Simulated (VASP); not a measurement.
# Cs2S3 (Cmc2_1) in VASP: single point with PBE

Aim: the single point of Cs2S3 with PBE.

All numbers are computed with VASP 6.6.1; they aren't measurements. Logs are shortened: lines on timing, memory, paths and dates and some standing lists are left out, and cuts for length are marked.

### 1 The cell of the first run

Symmetry: Cmc2_1, No. 36, orthorhombic system. Conventional cell: a = 7.818 Å, b = 11.181 Å, c = 8.429 Å, α = 90.00°, β = 90.00°, γ = 90.00°. Within 4.6 Å of Cs (site symmetry m) lie 11 S at 3.41 to 4.51 Å and 3 Cs at 4.03 to 4.54 Å. Within 4.6 Å of Cs (site symmetry m) lie 10 S at 3.50 to 4.57 Å and 5 Cs at 4.03 to 4.56 Å. S (site symmetry 1) has 1 S at 2.10 Å within 2.8 Å. Within 2.8 Å of S (site symmetry m) lie 2 S at 2.10 Å.

### 2 Single point, PBE

INCAR reads:

```
SYSTEM = Cs2S3
PREC     = Accurate       ! precision mode
ENCUT    = 520            ! plane-wave cutoff, eV
EDIFF    = 1E-6           ! SCF threshold, eV
ISMEAR   = 0              ! smearing method
SIGMA    = 0.02           ! smearing width, eV
LREAL    = .False.        ! projectors in reciprocal space
LASPH    = .True.         ! aspherical terms in the spheres
NELM     = 100            ! most SCF steps
ALGO     = Fast           ! electronic algorithm
ISIF     = 2              ! what is computed and relaxed
LWAVE    = .False.        ! write WAVECAR
LCHARG   = .False.        ! write CHGCAR
GGA      = PE             ! functional
NBANDS   = 47             ! bands
```

KPOINTS reads:

```
regular mesh
0
Gamma
  4 4 4
  0 0 0
```

POSCAR reads:

```
Cs2S3
1.0
    3.9088636383     -5.5903600512      0.0000000000
    3.9088636383      5.5903600512      0.0000000000
    0.0000000000      0.0000000000      8.4294759256
Cs S
4 6
Direct
    0.1049088259      0.8950911741      0.9686517230
    0.8950911741      0.1049088259      0.4686517230
    0.5778599521      0.4221400479      0.6963148383
    0.4221400479      0.5778599521      0.1963148383
    0.0585778524      0.3779849974      0.8530755405
    0.6220150026      0.9414221476      0.8530755405
    0.9414221476      0.6220150026      0.3530755405
    0.3779849974      0.0585778524      0.3530755405
    0.7998888143      0.2001111857      0.9883842978
    0.2001111857      0.7998888143      0.4883842978
```

Potentials or basis: VASP PAW PBE potentials, release 64 (Cs_sv, S).

Run with:

```console
$ cat potpaw_PBE.64/Cs_sv/POTCAR potpaw_PBE.64/S/POTCAR > POTCAR
$ mpirun -np 1 vasp_std > vasp.out
```

OUTCAR:

```text
SYSTEM = Cs2S3
   PREC = Accurate
   ENCUT = 520
   EDIFF = 1E-6
   ISMEAR = 0
   LREAL = .False.
   LASPH = .True.
   NELM = 100
   ISIF = 2
   GGA = PE

 ion  position               nearest neighbor table
   1  0.105  0.895  0.969-
   2  0.895  0.105  0.469-
   3  0.578  0.422  0.696-
   4  0.422  0.578  0.196-
   5  0.059  0.378  0.853-   9 2.10
   6  0.622  0.941  0.853-   9 2.10
   7  0.941  0.622  0.353-  10 2.10
   8  0.378  0.059  0.353-  10 2.10
   9  0.800  0.200  0.988-   5 2.10   6 2.10
  10  0.200  0.800  0.488-   7 2.10   8 2.10

  LATTYP: Found a base centered orthorhombic cell.
 ALAT       =     7.8177272766
 B/A-ratio  =     1.4301752551
 C/A-ratio  =     1.0782514697

  Lattice vectors:

 A1 = (   3.9088636383,  -5.5903600512,   0.0000000000)
 A2 = (   3.9088636383,   5.5903600512,   0.0000000000)
 A3 = (   0.0000000000,   0.0000000000,   8.4294759256)

Analysis of symmetry for initial positions (statically):
=====================================================================
 Subroutine PRICEL returns:
 Original cell was already a primitive cell.

 Routine SETGRP: Setting up the symmetry group for a
 base centered orthorhombic supercell.

 Subroutine GETGRP returns: Found  4 space group operations
 (whereof  2 operations were pure point group operations)
 out of a pool of  8 trial point group operations.

The static configuration has the point symmetry C_1h.
 The point group associated with its full space group is C_2v.

Analysis of symmetry for dynamics (positions and initial velocities):
=====================================================================
 Subroutine PRICEL returns:
 Original cell was already a primitive cell.

 Routine SETGRP: Setting up the symmetry group for a
 base centered orthorhombic supercell.

 Subroutine GETGRP returns: Found  4 space group operations
 (whereof  2 operations were pure point group operations)
 out of a pool of  8 trial point group operations.

The dynamic configuration has the point symmetry C_1h.
 The point group associated with its full space group is C_2v.

 Subroutine INISYM returns: Found  4 space group operations
 (whereof  2 operations are pure point group operations),
 and found     1 'primitive' translations

----------------------------------------------------------------------------------------

                                     Primitive cell

  volume of cell :     368.4011

  direct lattice vectors                    reciprocal lattice vectors
     3.908863638 -5.590360051  0.000000000     0.127914414 -0.089439677  0.000000000
     3.908863638  5.590360051  0.000000000     0.127914414  0.089439677  0.000000000
     0.000000000  0.000000000  8.429475926     0.000000000  0.000000000  0.118631337

  length of vectors
     6.821388454  6.821388454  8.429475926     0.156081879  0.156081879  0.118631337

  position of ions in fractional coordinates (direct lattice)
     0.104908826  0.895091174  0.968651723
     0.895091174  0.104908826  0.468651723
     0.577859952  0.422140048  0.696314838
     0.422140048  0.577859952  0.196314838
     0.058577852  0.377984997  0.853075541
     0.622015003  0.941422148  0.853075541
     0.941422148  0.622015003  0.353075541
     0.377984997  0.058577852  0.353075541
     0.799888814  0.200111186  0.988384298
     0.200111186  0.799888814  0.488384298

  ion indices of the primitive-cell ions
   primitive index   ion index
                 1           1
                 2           2
                 3           3
                 4           4
                 5           5
                 6           6
                 7           7
                 8           8
                 9           9
                10          10

----------------------------------------------------------------------------------------

 KPOINTS: regular mesh

Automatic generation of k-mesh.
 Grid dimensions read from file:
 generate k-points for:    4    4    4

 Generating k-lattice:

  Cartesian coordinates                     Fractional coordinates (reciprocal lattice)
     0.031978603 -0.022359919  0.000000000     0.250000000  0.000000000  0.000000000
     0.031978603  0.022359919  0.000000000     0.000000000  0.250000000  0.000000000
     0.000000000  0.000000000  0.029657834     0.000000000  0.000000000  0.250000000

  Length of vectors
     0.039020470  0.039020470  0.029657834

  Shift w.r.t. Gamma in fractional coordinates (k-lattice)
     0.000000000  0.000000000  0.000000000

 Subroutine IBZKPT returns following result:
 ===========================================

 Found     21 irreducible k-points:

 Following reciprocal coordinates:
            Coordinates               Weight
  0.000000  0.000000  0.000000      1.000000
  0.250000  0.000000  0.000000      4.000000
  0.500000  0.000000  0.000000      2.000000
  0.250000  0.250000  0.000000      2.000000
  0.500000  0.250000  0.000000      4.000000
 -0.250000  0.250000  0.000000      2.000000
[... 13 lines left out ...]
 -0.250000  0.250000  0.500000      2.000000
  0.500000  0.500000  0.500000      1.000000
   k-points           NKPTS =     21   k-points in BZ     NKDIM =     21   number of bands    NBANDS=     47
   number of dos      NEDOS =    301   number of ions     NIONS =     10
   total plane-waves  NPLWV = 186624
   dimension x,y,z NGX =    54 NGY =   54 NGZ =   64
   dimension x,y,z NGXF=   108 NGYF=  108 NGZF=  128
   ions per type =               4   6
   NGX,Y,Z   is equivalent  to a cutoff of  13.16, 13.16, 12.62 a.u.
   NGXF,Y,Z  is equivalent  to a cutoff of  26.32, 26.32, 25.24 a.u.
 SYSTEM =  Cs2S3
   PREC   = accura    normal or accurate (medium, high low for compatibility)
   ISTART =      0    job   : 0-new  1-cont  2-samecut
   ICHARG =      2    charge: 1-file 2-atom 10-const
   ISPIN  =      1    spin polarized calculation?
   LNONCOLLINEAR =      F non collinear calculations
   LSORBIT =      F    spin-orbit coupling
   LASPH  =      T    aspherical Exc in radial PAW
   ENCUT  =  520.0 eV  38.22 Ry    6.18 a.u.  12.68 12.68 15.67*2*pi/ulx,y,z
   NELM   =    100;   NELMIN=  2; NELMDL= -5     # of ELM steps
   EDIFF  = 0.1E-05   stopping-criterion for ELM
   LREAL  =      F    real-space projection
   EDIFFG = 0.1E-04   stopping-criterion for IOM
   NSW    =      0    number of steps for IOM
   IBRION =     -1    ionic relax: 0-MD 1-quasi-New 2-CG
   NFREE  =      0    steps in history (QN), initial steepest desc. (CG)
   ISIF   =      2    stress and relaxation
   ISYM   =      2    0-nonsym 1-usesym 2-fastsym
   POTIM  = 0.5000    time-step for ionic-motion
   TEBEG  =    0.0;   TEEND  =   0.0 temperature during run
   PSTRESS=    0.0 pullay stress
   NELECT =      72.0000    total number of electrons
   NUPDOWN=      -1.0000    fix difference up-down
   EMIN   =  10.00;   EMAX   =-10.00  energy-range for DOS
   EFERMI =   0.00;   METHOD = LEGACY
   ISMEAR =     0;   SIGMA  =   0.02  broadening in eV -4-tet -1-fermi 0-gaus
   EFERMI_NEDOS =   21; number of points for ismear=-14 and -15
   IALGO  =     68    algorithm
   IMIX   =      4    mixing-type and parameters
     AMIX     =   0.40;   BMIX     =  1.00
     AMIX_MAG =   1.60;   BMIX_MAG =  1.00
  volume/ion in A,a.u.               =      36.84       248.61
  Fermi-wavevector in a.u.,A,eV,Ry     =   0.950048  1.795330 12.280489  0.902590
  Thomas-Fermi vector in A             =   2.078388
   LORBIT       =      0    0 simple, 1 ext, 2 COOP (PROOUT), +10 PAW based schemes
   GGA     = PE    functional components
   LHFCALC =     F    Hartree Fock is set to
   AEXX    =    0.0000 exact exchange contribution
   IVDW    =     0    specifies the selected vdW correction
   LEPSILON=     F    determine dielectric tensor
   LRPA    =     F    only Hartree local field effects (RPA)
 non-spin polarized calculation
 RMM-DIIS sequential band-by-band and
 Gauss-broadening in eV      SIGMA  =   0.02
  energy-cutoff  :      520.00
  volume of cell :      368.40
 maximum number of plane-waves:      9948
 NGX is ok and might be reduce to    54
   NGX = 25   NGY = 25   NGZ = 31

 number of electron      71.9999995 magnetization

 Free energy of the ion-electron system (eV)
  ---------------------------------------------------
  ext. energy  EPLUGINS =         0.00000000
  ---------------------------------------------------
  free energy    TOTEN  =       -36.44996287 eV

  energy without entropy =      -36.44996287  energy(sigma->0) =      -36.44996287

 E-fermi :   1.7893     XC(G=0):  -7.7600

 val. band max:        1.6602018018   @ k =   0.2500   0.2500   0.0000
 cond. band min:       3.0535027952   @ k =   0.5000   0.5000   0.0000
 fundamental gap:      1.3933009934
 Fermi energy:         1.7892794251

 k-point     1 :       0.0000    0.0000    0.0000
  band No.  band energies     occupation
      1     -20.0701      2.00000
      2     -20.0433      2.00000
      3     -19.6095      2.00000
      4     -19.5986      2.00000
      5     -13.4205      2.00000
      6     -13.4081      2.00000
[... 39 lines left out ...]
     46       6.4929      0.00000
     47       6.5634      0.00000

 k-point     2 :       0.2500    0.0000    0.0000
  band No.  band energies     occupation
      1     -20.0684      2.00000
      2     -20.0436      2.00000
      3     -19.6103      2.00000
      4     -19.5981      2.00000
      5     -13.4244      2.00000
      6     -13.4134      2.00000
[... 39 lines left out ...]
     46       6.2946      0.00000
     47       6.5728      0.00000

 k-point     3 :       0.5000    0.0000    0.0000
  band No.  band energies     occupation
      1     -20.0667      2.00000
      2     -20.0439      2.00000
      3     -19.6111      2.00000
      4     -19.5977      2.00000
      5     -13.4263      2.00000
      6     -13.4208      2.00000
[... 39 lines left out ...]
     46       6.1807      0.00000
     47       6.3675      0.00000

 k-point     4 :       0.2500    0.2500    0.0000
  band No.  band energies     occupation
      1     -20.0668      2.00000
      2     -20.0438      2.00000
      3     -19.6110      2.00000
      4     -19.5977      2.00000
      5     -13.4280      2.00000
      6     -13.4192      2.00000
[... 789 lines left out ...]
     46       6.2090      0.00000
     47       6.3840      0.00000

 k-point    20 :      -0.2500    0.2500    0.5000
  band No.  band energies     occupation
      1     -20.0557      2.00000
      2     -20.0557      2.00000
      3     -19.6039      2.00000
      4     -19.6039      2.00000
      5     -13.4266      2.00000
      6     -13.4266      2.00000
[... 39 lines left out ...]
     46       6.5572      0.00000
     47       6.6485      0.00000

 k-point    21 :       0.5000    0.5000    0.5000
  band No.  band energies     occupation
      1     -20.0547      2.00000
      2     -20.0547      2.00000
      3     -19.6038      2.00000
      4     -19.6038      2.00000
      5     -13.4377      2.00000
      6     -13.4377      2.00000
[... 39 lines left out ...]
     46       6.3584      0.00000
     47       6.7102      0.00000

------------------------ aborting loop because EDIFF is reached ----------------------------------------

  FORCE on cell =-STRESS in cart. coord.  units (eV):
  Direction    XX          YY          ZZ          XY          YZ          ZX
  --------------------------------------------------------------------------------------
  -------------------------------------------------------------------------------------
  Total       -0.4357748      0.0974965     -0.2222729      0.0000000      0.0000000      0.0000000
  in kB       -1.8951861      0.4240127     -0.9666655      0.0000000      0.0000000      0.0000000
  external PRESSURE =      -0.8126130 kB  Pullay stress =       0.0000000 kB

 VOLUME and BASIS-vectors are now :
 -----------------------------------------------------------------------------
  energy-cutoff  :      520.00
  volume of cell :      368.40
      direct lattice vectors                 reciprocal lattice vectors
     3.908863638 -5.590360051  0.000000000     0.127914414 -0.089439677  0.000000000
     3.908863638  5.590360051  0.000000000     0.127914414  0.089439677  0.000000000
     0.000000000  0.000000000  8.429475926     0.000000000  0.000000000  0.118631337

 POSITION                                       TOTAL-FORCE (eV/Angst)
 -----------------------------------------------------------------------------------
      3.90886      4.41740      8.16523         0.000000     -0.012638      0.002643
      3.90886     -4.41740      3.95049         0.000000      0.012638      0.002643
      3.90886     -0.87053      5.86957         0.000000      0.004850     -0.004710
      3.90886      0.87053      1.65483         0.000000     -0.004850     -0.004710
      1.70646      1.78560      7.19098        -0.076167      0.018543      0.049561
      6.11126      1.78560      7.19098         0.076167      0.018543      0.049561
      6.11126     -1.78560      2.97624         0.076167     -0.018543      0.049561
      1.70646     -1.78560      2.97624        -0.076167     -0.018543      0.049561
      3.90886     -3.35297      8.33156         0.000000     -0.035697     -0.097054
      3.90886      3.35297      4.11682         0.000000      0.035697     -0.097054
 -----------------------------------------------------------------------------------
    total drift:                                0.000000      0.000000      0.001073

  FREE ENERGIE OF THE ION-ELECTRON SYSTEM (eV)
  ---------------------------------------------------
  free  energy   TOTEN  =       -36.4499628674 eV

  energy  without entropy=      -36.4499628674  energy(sigma->0) =      -36.44996287
```

It took 7.7 min on 1 thread of Intel Xeon Platinum 8559C (Emerald Rapids), shared host; peak memory 0.6 GiB.

What came out:

- Free energy: -36.4500 eV
- Pressure: -0.1 GPa
- Largest force: 0.103 eV/Å
- Band gap on the k mesh: 1.39 eV (least direct gap 1.43 eV)

Forces on the atoms (eV/Å):
```
Cs   0.000 -0.013  0.003
Cs   0.000  0.013  0.003
Cs   0.000  0.005 -0.005
Cs   0.000 -0.005 -0.005
S   -0.076  0.019  0.050
S    0.076  0.019  0.050
S    0.076 -0.019  0.050
S   -0.076 -0.019  0.050
S    0.000 -0.036 -0.097
S    0.000  0.036 -0.097
```

Caveat: spin-orbit coupling is left out, which moves the levels of the heavy elements.
